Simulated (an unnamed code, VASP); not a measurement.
**Ti3Al in two plane-wave programs**

Wanted: the spread between two codes on one cell, functional and k mesh. The cell is taken from a series of runs on this material, whose earlier steps may have relaxed, scaled, displaced or heated it; both programs get it as it stands.

Calculated with the unnamed code; plane waves, with VASP 6.6.1 beside it; PBE.

## 1. The structure

The structure is cubic, space group Fm-3m (No. 225). The conventional cell has a = 6.464 Å, b = 6.464 Å, c = 6.464 Å, α = 90.00°, β = 90.00°, γ = 90.00°. Nearest to Ti lie 4 Ti at 2.80 Å and 4 Al at 2.80 Å. Nearest to Ti lie 8 Ti at 2.80 Å. Al has 8 Ti at 2.80 Å nearest. Farther neighbours are not listed.

Coordinates:

```cif
data_structure
_symmetry_space_group_name_H-M 'Fm-3m'
_symmetry_Int_Tables_number 225
_cell_length_a 6.4636
_cell_length_b 6.4636
_cell_length_c 6.4636
_cell_angle_alpha 90.000
_cell_angle_beta 90.000
_cell_angle_gamma 90.000
_cell_volume 270.03
loop_
_atom_site_label
_atom_site_type_symbol
_atom_site_symmetry_multiplicity
_atom_site_Wyckoff_symbol
_atom_site_fract_x
_atom_site_fract_y
_atom_site_fract_z
_atom_site_occupancy
Ti1 Ti 8 c 0.25000 0.25000 0.75000 1
Ti2 Ti 4 a 0.00000 0.00000 0.00000 1
Al1 Al 4 b 0.50000 0.00000 0.00000 1
```

## 2. The unnamed code: single point, PBE, pair 1

The unnamed code runs on its default PAW (the set named soft_2) files.

A single point takes one fixed geometry, so differences don't come from the geometry; what else differs is listed under the comparison.

The input, input.yaml:

```yaml
crystal:
  lattice:
    - [0.0, 3.231781, 3.231781]
    - [3.231781, 0.0, 3.231781]
    - [3.231781, 3.231781, 0.0]
  atoms:
    - { symbol: Ti, position: [0.75, 0.75, 0.75], spin: 1.3334 }
    - { symbol: Ti, position: [0.25, 0.25, 0.25], spin: 1.3333 }
    - { symbol: Ti, position: [0.0, 0.0, 0.0], spin: 1.3333 }
    - { symbol: Al, position: [0.5, 0.5, 0.5] }
magnetization:
  spin_polarized: true
  initial_magnetization: 4.0
  spin_locking: { lock_magnetization: hard }
kpoints:
  mp_grid: { grid: [6, 6, 6] }
hamiltonian:
  xc: pbe
scf:
  occupations: { method: fermi_dirac, width: 0.1 }
  max_iter: 120
  convergence: { dr2_threshold: 1.0e-08 }
basis:
  ecutwfc: 420.0
```

Command:

```bash
$ dft run input.yaml --threads 1 --pin off --max-ram 2048MiB --backend cpu --events-out ev --progress --plain --runs-dir out
```

Numbers of over 12 decimals in the logs are rounded to 6 here.

What it wrote:

```text
Engine: dft, aarch64-unknown-linux-gnu
Pseudopotentials: kind: paw
Pseudopotential: Ti, paw, valence charge 12, recommended cutoff 420 eV (normal), Ti.paw
Pseudopotential: Al, paw, valence charge 3, recommended cutoff 420 eV (normal), Al.paw
Functional definition: PBE
  parameter kappa = 0.804
  parameter beta = 0.066725
  exchange = pbe_x(kappa = kappa, mu = beta*pi^2/3)
  correlation = pbe_c(beta = beta)
Crystal: 4 atoms, lattice volume = 67.508 Å³
Basis set: ecut = 420 eV, 1363 PW (Γ)
Bands: 26, of which v1, the nominal top of the filled ones, is band 20 counted from 1 (19 counted from 0)
Symmetry: 24 space group operations
Space group: F-43m (ITA 216), of the structure as read, at distance tolerance 4.1e-5 Å
Magnetic group: BNS 216.74 (UNI 1576), of the structure as read, at distance tolerance 4.1e-5 Å
k-points: 16 of 216 (time reversal used)
Non-local potential: Ti, projectors of the file, l = 0: 3, l = 1: 2, l = 2: 3, l = 3: 1
Non-local potential: Al, projectors of the file, l = 0: 2, l = 1: 2, l = 2: 1
PAW form: soft (Blöchl's): semilocal exchange-correlation on the pseudo side does not see the compensation charge
PAW one-centre angular grid: Ti, 590 points (default); XC on 64 Gauss nodes
PAW one-centre angular grid: Al, 110 points (default); XC on 64 Gauss nodes
Initial density: superposition of atomic densities (chi_scale 0.1, normalization cell)
Starting moments: Σ|m| = 4 μB on 3 of 4 sites
Initial wavefunctions: pseudopotential atomic-orbital guess
Functional: x = pbe(κ = 0.804, μ = 0.219515), c = pbe(β = 0.066725)
SCF iter   1: F=—  HF=-8037.305037 eV  |F-HF|=—  |Δ(HF+E_count)|=         —  Δρ=3.90e-2 (↑3.90e-2 ↓1.11e-2)  dr2=1.22e0  dr2_m=2.52e-1  M=4.000 μB ∫|m|=4.008 μB  β_m=0.30  ethr=3.10e-3  ⟨swp⟩=5.0  Hψ=3277  notcnv=0
preconditioner: auto → Kerker (q_TF=auto, 2.490 Å⁻¹)  [metal: Δε(μ)=0.056 eV  Ē_g=3.822 eV  σ=0.100 eV  W_gap=0.14  n_scr=14 (ndim 8)  ℏωp=17.5 eV  f_vac=0.000  D(μ)=4.10/eV (n_scr^D=50)]
spin=Collinear: Kerker preconditioning applied to the charge; magnetization (m = ρ↑ − ρ↓) channel mixes plain (no charge-response kernel on spin).
SCF iter   2: F=—  HF=-8036.857782 eV  |F-HF|=—  |Δ(HF+E_count)|=   4.47e-1  Δρ=2.50e-2 (↑2.50e-2 ↓9.01e-3)  dr2=4.65e-1  dr2_m=1.22e-1  M=4.000 μB ∫|m|=4.015 μB  β_m=0.54  ethr=3.10e-3  ⟨swp⟩=2.0  Hψ=1250  notcnv=0  defer=3
SCF iter   3: F=—  HF=-8036.912093 eV  |F-HF|=—  |Δ(HF+E_count)|=   5.43e-2  Δρ=5.39e-3 (↑5.39e-3 ↓4.60e-3)  dr2=4.58e-2  dr2_m=7.32e-3  M=4.000 μB ∫|m|=4.029 μB  β_m=0.77  ethr=1.19e-3  ⟨swp⟩=3.2  Hψ=1516  notcnv=0  defer=3
SCF iter   4: F=—  HF=-8036.961782 eV  |F-HF|=—  |Δ(HF+E_count)|=   4.97e-2  Δρ=7.40e-4 (↑7.29e-4 ↓7.40e-4)  dr2=2.07e-3  dr2_m=1.03e-5  M=4.000 μB ∫|m|=4.034 μB  β_m=0.89  ethr=1.17e-4  ⟨swp⟩=2.1  Hψ=1392  notcnv=0  defer=1
SCF iter   5: F=—  HF=-8036.962899 eV  |F-HF|=—  |Δ(HF+E_count)|=   1.12e-3  Δρ=2.66e-4 (↑2.66e-4 ↓2.55e-4)  dr2=7.87e-5  dr2_m=2.11e-5  M=4.000 μB ∫|m|=4.037 μB  β_m=0.94  ethr=5.30e-6  ⟨swp⟩=2.2  Hψ=1257  notcnv=0  defer=1
SCF iter   6: F=—  HF=-8036.962963 eV  |F-HF|=—  |Δ(HF+E_count)|=   6.43e-5  Δρ=1.03e-4 (↑1.03e-4 ↓7.08e-5)  dr2=1.37e-5  dr2_m=1.83e-6  M=4.000 μB ∫|m|=4.037 μB  β_m=0.89  ethr=2.02e-7  ⟨swp⟩=2.2  Hψ=1435  notcnv=0  defer=1
SCF iter   7: F=—  HF=-8036.962959 eV  |F-HF|=—  |Δ(HF+E_count)|=   4.63e-6  Δρ=7.36e-5 (↑7.36e-5 ↓2.12e-5)  dr2=6.10e-6  dr2_m=6.37e-7  M=4.000 μB ∫|m|=4.037 μB  β_m=0.81  ethr=3.51e-8  ⟨swp⟩=2.0  Hψ=1445  notcnv=0  defer=1
SCF iter   8: F=—  HF=-8036.962961 eV  |F-HF|=—  |Δ(HF+E_count)|=   2.53e-6  Δρ=1.95e-5 (↑1.95e-5 ↓8.99e-6)  dr2=5.09e-7  dr2_m=2.26e-8  M=4.000 μB ∫|m|=4.037 μB  β_m=0.88  ethr=1.56e-8  ⟨swp⟩=2.0  Hψ=1059  notcnv=0  defer=1
SCF iter   9: F=—  HF=-8036.962961 eV  |F-HF|=—  |Δ(HF+E_count)|=   3.81e-8  Δρ=4.09e-6 (↑4.09e-6 ↓1.97e-6)  dr2=2.47e-8  dr2_m=1.86e-9  M=4.000 μB ∫|m|=4.037 μB  β_m=0.94  ethr=1.30e-9  ⟨swp⟩=2.1  Hψ=1427  notcnv=0  defer=1
SCF iter  10: F=—  HF=-8036.962961 eV  |F-HF|=—  |Δ(HF+E_count)|=  7.84e-10  Δρ=1.04e-6 (↑1.04e-6 ↓7.16e-7)  dr2=1.74e-9  dr2_m=4.83e-11  M=4.000 μB ∫|m|=4.037 μB  β_m=0.89  ethr=6.34e-11  ⟨swp⟩=2.0  Hψ=1062  notcnv=0  defer=1
SCF iter  11: F=-8036.962961 eV  HF=-8036.962961 eV  |F-HF|=2.38e-9  |Δ(HF+E_count)|=  2.62e-10  Δρ=1.10e-6 (↑1.10e-6 ↓4.42e-7)  dr2=2.57e-9  dr2_m=7.63e-11  M=4.000 μB ∫|m|=4.037 μB  ethr=4.46e-12  ⟨swp⟩=1.0  Hψ=2331  notcnv=0
SCF 1 converged in 11 iterations: F = -8036.962961 eV  dr2 = 2.57e-9
  greatest PAW one-centre occupation: 0.999 electrons in one spin orbital (limit 2), on the Ti atom at site 2 (counted from 0), in its partial waves of l = 0
SCF converged after 11 iterations
Stability checked in part: among states of this total moment the steps that led to this state did not find it unstable. No probe was made; neither looks for a lower state of another moment (fixed_total_moment; see scf.lower_state_search)
Magnetization: 4.0000 μB (21.5000 up, 17.5000 down)
Absolute magnetization: 4.0374 μB (∫|ρ↑−ρ↓|, with the PAW one-centre terms)
Spin contamination: 0.0176 ħ² per cell (⟨S²⟩ above its minimum at these occupations)
Per-site moments (μB) at R_I (Å): [(0.863282, 1.154507), (0.863274, 1.154507), (1.262549, 1.154507), (-0.013073, 1.154507)]
Free energy (F): -8036.962961 eV
Harris-Foulkes:  -8036.962961 eV  (|F-HF|=2.38e-9)
Internal energy: -8036.815073 eV  (E = F + TS)
E sigma→0 (E₀):  -8036.889017 eV
Entropy (-TS):   -0.147888 eV (-36.972 meV/atom)
Fermi energy:    12.166685 (↑ 12.416086, ↓ 11.917283) eV
--- Per-component energies (eV) ---
  E_band       = -489.195225
  E_kinetic    = 842.845228
  E_local      = -2824.479022  (includes V_loc(G=0)·N_el)
  E_nonlocal   = 37.277805
  E_hartree    = 1185.048770
  E_xc         = -333.033192
  E_vxc        = -395.968927  (∫ρ·V_xc dr)
  E_paw        = -3612.079144  (= ΣΔE_a)
  E_vpaw       = -518.968212  (= ΣTr[D̂ρ^β])
  E_aug_tail   = 0.000375  (compensation charges beyond the density's cutoff)
  E_ewald      = -3332.395894
  E_smearing   = -0.147888  (= −TS)
  E_closure    = 0.000000  (closes the sum)
  Σ components = -8036.962961   (vs F -8036.962961, Δ=0.00e0)
```

Elapsed: 6.2 s, on 1 thread of Arm Neoverse V2, shared host; peak memory 0.33 GiB.

In the SCF lines HF is the Harris–Foulkes energy and dr2 the Hartree energy of the density residual, in eV; the loop may stop once dr2 is under the threshold and the program's other checks hold. Hψ counts applications of the Hamiltonian.

## 3. VASP: single point, PBE, pair 1

The same cell, functional, mesh and smearing now go to VASP, with its own data sets.

Lines of VASP's logs that name or quote its potential files are left out.

The input, INCAR:

```
SYSTEM = Ti3Al
PREC = Accurate
ENCUT = 400
EDIFF = 1E-06
NELM = 200
ISMEAR = -1
SIGMA = 0.1
LREAL = .FALSE.
ALGO = Normal
GGA = PE
NBANDS = 29
ISPIN = 2
MAGMOM = 0.86 0.86 1.26 -0.01
LASPH = .TRUE.
LMAXMIX = 4
LORBIT = 11
LWAVE = .FALSE.
LCHARG = .FALSE.
ISIF = 2
NUPDOWN = 4
GGA_COMPAT = .FALSE.
```

The input, POSCAR:

```
Ti3Al
1.0
    0.0000000000      3.2317810000      3.2317810000
    3.2317810000      0.0000000000      3.2317810000
    3.2317810000      3.2317810000      0.0000000000
Ti Al
3 1
Direct
    0.7500000000      0.7500000000      0.7500000000
    0.2500000000      0.2500000000      0.2500000000
    0.0000000000      0.0000000000      0.0000000000
    0.5000000000      0.5000000000      0.5000000000
```

The input, KPOINTS:

```
Automatic mesh
0
Gamma
6 6 6
0 0 0
```

The projector-augmented-wave data sets are Ti_sv and Al (PBE family, release 64).

Command:

```bash
$ mpirun -np 1 vasp_std
```

What it wrote:

```text
[banner, memory and clock lines left out]
running    1 mpi-ranks, on    1 nodes
 distrk:  each k-point on    1 cores,    1 groups
 distr:  one band on    1 cores,    1 groups

 POSCAR found type information on POSCAR TiAl
 POSCAR found :  2 types and       4 ions
 LDA part: xc-table for (Slater+PW92), standard interpolation
 POSCAR, INCAR and KPOINTS ok, starting setup
 FFT: planning ... GRIDC
 FFT: planning ... GRID_SOFT
 FFT: planning ... GRID
 WAVECAR not read
 entering main loop
       N       E                     dE             d eps       ncg     rms          rms(c)
DAV:   1     0.418442772255E+03    0.41844E+03   -0.16473E+04  1856   0.133E+03
DAV:   2     0.170203987157E+02   -0.40142E+03   -0.39171E+03  1891   0.429E+02
DAV:   3    -0.272264723480E+02   -0.44247E+02   -0.43072E+02  3375   0.128E+02
DAV:   4    -0.306033806113E+02   -0.33769E+01   -0.33526E+01  2574   0.302E+01
DAV:   5    -0.308085705481E+02   -0.20519E+00   -0.20510E+00  2818   0.658E+00    0.151E+01
DAV:   6    -0.275137708266E+02    0.32948E+01   -0.18094E+01  2523   0.316E+01    0.490E+00
DAV:   7    -0.276884009867E+02   -0.17463E+00   -0.13728E+00  2676   0.898E+00    0.310E+00
DAV:   8    -0.276928005042E+02   -0.43995E-02   -0.20899E-01  2541   0.632E+00    0.220E+00
DAV:   9    -0.276912019272E+02    0.15986E-02   -0.11421E-01  2583   0.435E+00    0.144E+00
DAV:  10    -0.276946929541E+02   -0.34910E-02   -0.55163E-02  2373   0.255E+00    0.375E-01
DAV:  11    -0.276941228607E+02    0.57009E-03   -0.10728E-02  2484   0.715E-01    0.149E-01
DAV:  12    -0.276943062056E+02   -0.18334E-03   -0.68199E-04  2542   0.181E-01    0.817E-02
DAV:  13    -0.276943799140E+02   -0.73708E-04   -0.21353E-04  2481   0.107E-01    0.177E-02
DAV:  14    -0.276943820935E+02   -0.21795E-05   -0.14535E-05  2527   0.243E-02    0.897E-03
DAV:  15    -0.276943810055E+02    0.10880E-05   -0.10671E-06  1505   0.777E-03    0.398E-03
DAV:  16    -0.276943803845E+02    0.62102E-06   -0.40190E-07  1243   0.486E-03
   1 F= -.27694380E+02 E0= -.27620296E+02  d E =-.148168E+00  mag=     4.0000
```

OUTCAR, selected parts (step 3):

```text
ion  position               nearest neighbor table
   1  0.750  0.750  0.750-   4 2.80   4 2.80   4 2.80   3 2.80   4 2.80   3 2.80   3 2.80   3 2.80

  LATTYP: Found a face centered cubic cell.
 ALAT       =     6.4635620000

 Subroutine GETGRP returns: Found 48 space group operations
 (whereof 48 operations were pure point group operations)

The static configuration has the point symmetry O_h .

 Found     16 irreducible k-points:

   k-points           NKPTS =     16   k-points in BZ     NKDIM =     16   number of bands    NBANDS=     29

   dimension x,y,z NGX =    30 NGY =   30 NGZ =   30
   dimension x,y,z NGXF=    60 NGYF=   60 NGZF=   60

   ENCUT  =  400.0 eV  29.40 Ry    5.42 a.u.   7.45  7.45  7.45*2*pi/ulx,y,z

   NELECT =      39.0000    total number of electrons

 k-points in reciprocal lattice and weights: Automatic mesh
   0.00000000  0.00000000  0.00000000       0.005
   0.16666667  0.00000000  0.00000000       0.037
   0.33333333  0.00000000  0.00000000       0.037
   0.50000000  0.00000000  0.00000000       0.019
   0.16666667  0.16666667  0.00000000       0.028
   0.33333333  0.16666667  0.00000000       0.111
   0.50000000  0.16666667  0.00000000       0.111
  -0.33333333  0.16666667  0.00000000       0.111
  -0.16666667  0.16666667  0.00000000       0.056
[...]
-0.33333333  0.33333333  0.16666667       0.111
  -0.33333333  0.50000000  0.16666667       0.056

 average (electrostatic) potential at core
       1 -72.4002       2 -72.4002       3 -72.1772       4 -71.2347

 E-fermi :   8.0568

 spin component 1
 k-point     1 :       0.0000    0.0000    0.0000
  band No.  band energies     occupation
    ...
     17       6.1756      1.00000
     18       6.1756      1.00000
     19       7.5253      0.99997
     20       7.5253      0.99997
     21       7.5253      0.99997
     22      10.0598      0.00000
     23      10.0598      0.00000
     24      10.0598      0.00000
     25      10.7527      0.00000
     26      10.7527      0.00000
    ...

 k-point     2 :       0.1667    0.0000    0.0000
  band No.  band energies     occupation
    ...
     17       6.6376      1.00000
     18       6.6376      1.00000
     19       7.3317      1.00000
     20       7.4855      0.99998
     21       7.4855      0.99998
     22       9.6152      0.00002
     23       9.7436      0.00001
     24       9.7436      0.00001
     25      10.6896      0.00000
     26      10.6897      0.00000
    ...

 k-point     3 :       0.3333    0.0000    0.0000
  band No.  band energies     occupation
    ...
     17       7.0752      1.00000
     18       7.1460      1.00000
     19       7.1460      1.00000
     20       7.5097      0.99997
     21       7.5097      0.99997
     22       9.0536      0.00668
     23       9.1320      0.00306
     24       9.1320      0.00306
     25      10.5919      0.00000
     26      10.5919      0.00000
    ...

 k-point     4 :       0.5000    0.0000    0.0000
  band No.  band energies     occupation
    ...
     18       7.2868      1.00000
     19       7.2868      1.00000
     20       7.6865      0.99983
     21       7.6865      0.99983
     22       8.5370      0.54091
     23       8.7955      0.08158
     24       8.7955      0.08158
     25      10.4299      0.00000
     26      10.4299      0.00000
     27      10.6418      0.00000
    ...

 k-point     5 :       0.1667    0.1667    0.0000
  band No.  band energies     occupation
    ...
     17       6.4208      1.00000
     18       6.5671      1.00000
     19       7.0725      1.00000
     20       7.5739      0.99994
     21       7.5739      0.99994
     22       9.5753      0.00004
     23       9.5753      0.00004
     24       9.7647      0.00001
     25      10.4501      0.00000
     26      10.7932      0.00000
    ...

 k-point     6 :       0.3333    0.1667    0.0000
  band No.  band energies     occupation
    ...
     17       6.7020      1.00000
     18       6.9622      1.00000
     19       7.0819      1.00000
     20       7.5239      0.99997
     21       7.6539      0.99988
     22       9.0479      0.00707
     23       9.0714      0.00560
     24       9.5999      0.00003
     25      10.2691      0.00000
     26      10.7051      0.00000
    ...

  Total        0.7043204      0.7043204      0.7043204     -0.0000000     -0.0000000      0.0000000
  in kB       16.7157191     16.7157191     16.7157191     -0.0000000     -0.0000000      0.0000000
  external PRESSURE =      16.7157191 kB  Pullay stress =       0.0000000 kB

  energy-cutoff  :      400.00
  volume of cell :       67.51
      direct lattice vectors                 reciprocal lattice vectors
     0.000000000  3.231781000  3.231781000    -0.154713454  0.154713454  0.154713454
     3.231781000  0.000000000  3.231781000     0.154713454 -0.154713454  0.154713454
     3.231781000  3.231781000  0.000000000     0.154713454  0.154713454 -0.154713454

 POSITION                                       TOTAL-FORCE (eV/Angst)
 -----------------------------------------------------------------------------------
      4.84767      4.84767      4.84767         0.000000     -0.000000     -0.000000
      1.61589      1.61589      1.61589         0.000000      0.000000     -0.000000
      0.00000      0.00000      0.00000        -0.000000      0.000000      0.000000
      3.23178      3.23178      3.23178        -0.000000      0.000000      0.000000
 -----------------------------------------------------------------------------------
    total drift:                                0.000000     -0.000000      0.000000

  FREE ENERGIE OF THE ION-ELECTRON SYSTEM (eV)
  ---------------------------------------------------
  free  energy   TOTEN  =       -27.6943803845 eV

  energy  without entropy=      -27.5462126056  energy(sigma->0) =      -27.62029650

 total charge
# of ion       s       p       d       tot
------------------------------------------
    1        2.206   6.126   1.920  10.252
    2        2.206   6.126   1.920  10.252
    3        2.246   6.111   1.949  10.306
    4        0.408   0.415   0.000   0.823
--------------------------------------------------
tot          7.065  18.777   5.790  31.632

 magnetization (x)
# of ion       s       p       d       tot
------------------------------------------
    1        0.011   0.057   0.775   0.843
    2        0.011   0.057   0.775   0.843
    3        0.013   0.067   1.158   1.237
    4       -0.014  -0.016   0.000  -0.029
--------------------------------------------------
tot          0.021   0.165   2.707   2.893

[... 6 further parts left out ...]
```

The run ends at a pressure of 1.67 GPa.

## 4. Comparison

Known differences besides the potentials themselves: VASP starts from the moments at which the unnamed code ended; the cutoff is 420 eV in the unnamed code and 400 eV in VASP; site moments are counted in spheres of each program's own size. Total energies have different zeros and are not compared.

Compared:

| quantity | unnamed code | VASP | difference |
| --- | --- | --- | --- |
| total moment, fixed by the input (μB) | 4.00 | 4.00 | 0.00 |
| moment on Ti3 (μB) | 1.26 | 1.24 | +0.03 |
| moment on Ti1 (μB) | 0.86 | 0.84 | +0.02 |
| moment on Ti2 (μB) | 0.86 | 0.84 | +0.02 |

## 5. The unnamed code: single point, PBE, pair 2

With cell and atoms fixed, the geometry can't cause a difference; cores, projectors, grids and the points listed under the comparison can.

The cell is taken from a series of runs on this material, whose earlier steps may have relaxed, scaled, displaced or heated it; both programs get it as it stands.

input.yaml, the sections that differ from step 2:

```yaml
crystal:
  lattice:
    - [0.0, 3.231781, 3.231781]
    - [3.231781, 0.0, 3.231781]
    - [3.231781, 3.231781, 0.0]
  atoms:
    - { symbol: Ti, position: [0.75, 0.75, 0.75], spin: 1.5 }
    - { symbol: Ti, position: [0.25, 0.25, 0.25], spin: 1.5 }
    - { symbol: Ti, position: [0.0, 0.0, 0.0], spin: 1.5 }
    - { symbol: Al, position: [0.5, 0.5, 0.5] }
magnetization:
  spin_polarized: true
  initial_magnetization: 4.5
  spin_locking: { lock_magnetization: hard }
# kpoints, hamiltonian, scf, basis: as in step 2
```

Command:

```bash
$ dft run input.yaml --threads 1 --pin off --max-ram 2048MiB --backend cpu --events-out ev --progress --plain --runs-dir out
```

What it wrote:

```text
[...]
Crystal: 4 atoms, lattice volume = 67.508 Å³
Basis set: ecut = 420 eV, 1363 PW (Γ)
Bands: 27, of which v1, the nominal top of the filled ones, is band 20 counted from 1 (19 counted from 0)
Symmetry: 48 space group operations
[...]
k-points: 16 of 216
[...]
Starting moments: Σ|m| = 4.5 μB on 3 of 4 sites
[...]
Absolute magnetization: 4.5284 μB (∫|ρ↑−ρ↓|, with the PAW one-centre terms)
[...]
Per-site moments (μB) at R_I (Å): [(1.013194, 1.154507), (1.013194, 1.154507), (1.315224, 1.154507), (-0.00320013, 1.154507)]
Free energy (F): -8036.821903 eV
[...]
Internal energy: -8036.685271 eV  (E = F + TS)
E sigma→0 (E₀):  -8036.753587 eV
Entropy (-TS):   -0.136631 eV (-34.158 meV/atom)
Fermi energy:    12.166194 (↑ 12.484790, ↓ 11.847599) eV
[...]
[key lines of the parts left out:]
SCF converged after 11 iterations
Magnetization: 4.5000 μB (21.7500 up, 17.2500 down)
```

Elapsed: 4.5 s, on 1 thread of Arm Neoverse V2, shared host; peak memory 0.36 GiB.

(Part 1 of 2 ends here.)

[Lines on the potential files, build, host, timing and source positions are cut from VASP's logs without a mark.]

[Logs are printed without paths, hosts, clocks, repeated set-up lines and the standing remarks that a program may print on its own settings, such as how far it seeks lower states.]

[Hosts, paths, dates, database ids (printed as entryN), source tags and the programs' standing remarks are cut or masked in the printed files.]

[VASP runs that did not converge can be left out without a line of their own.]
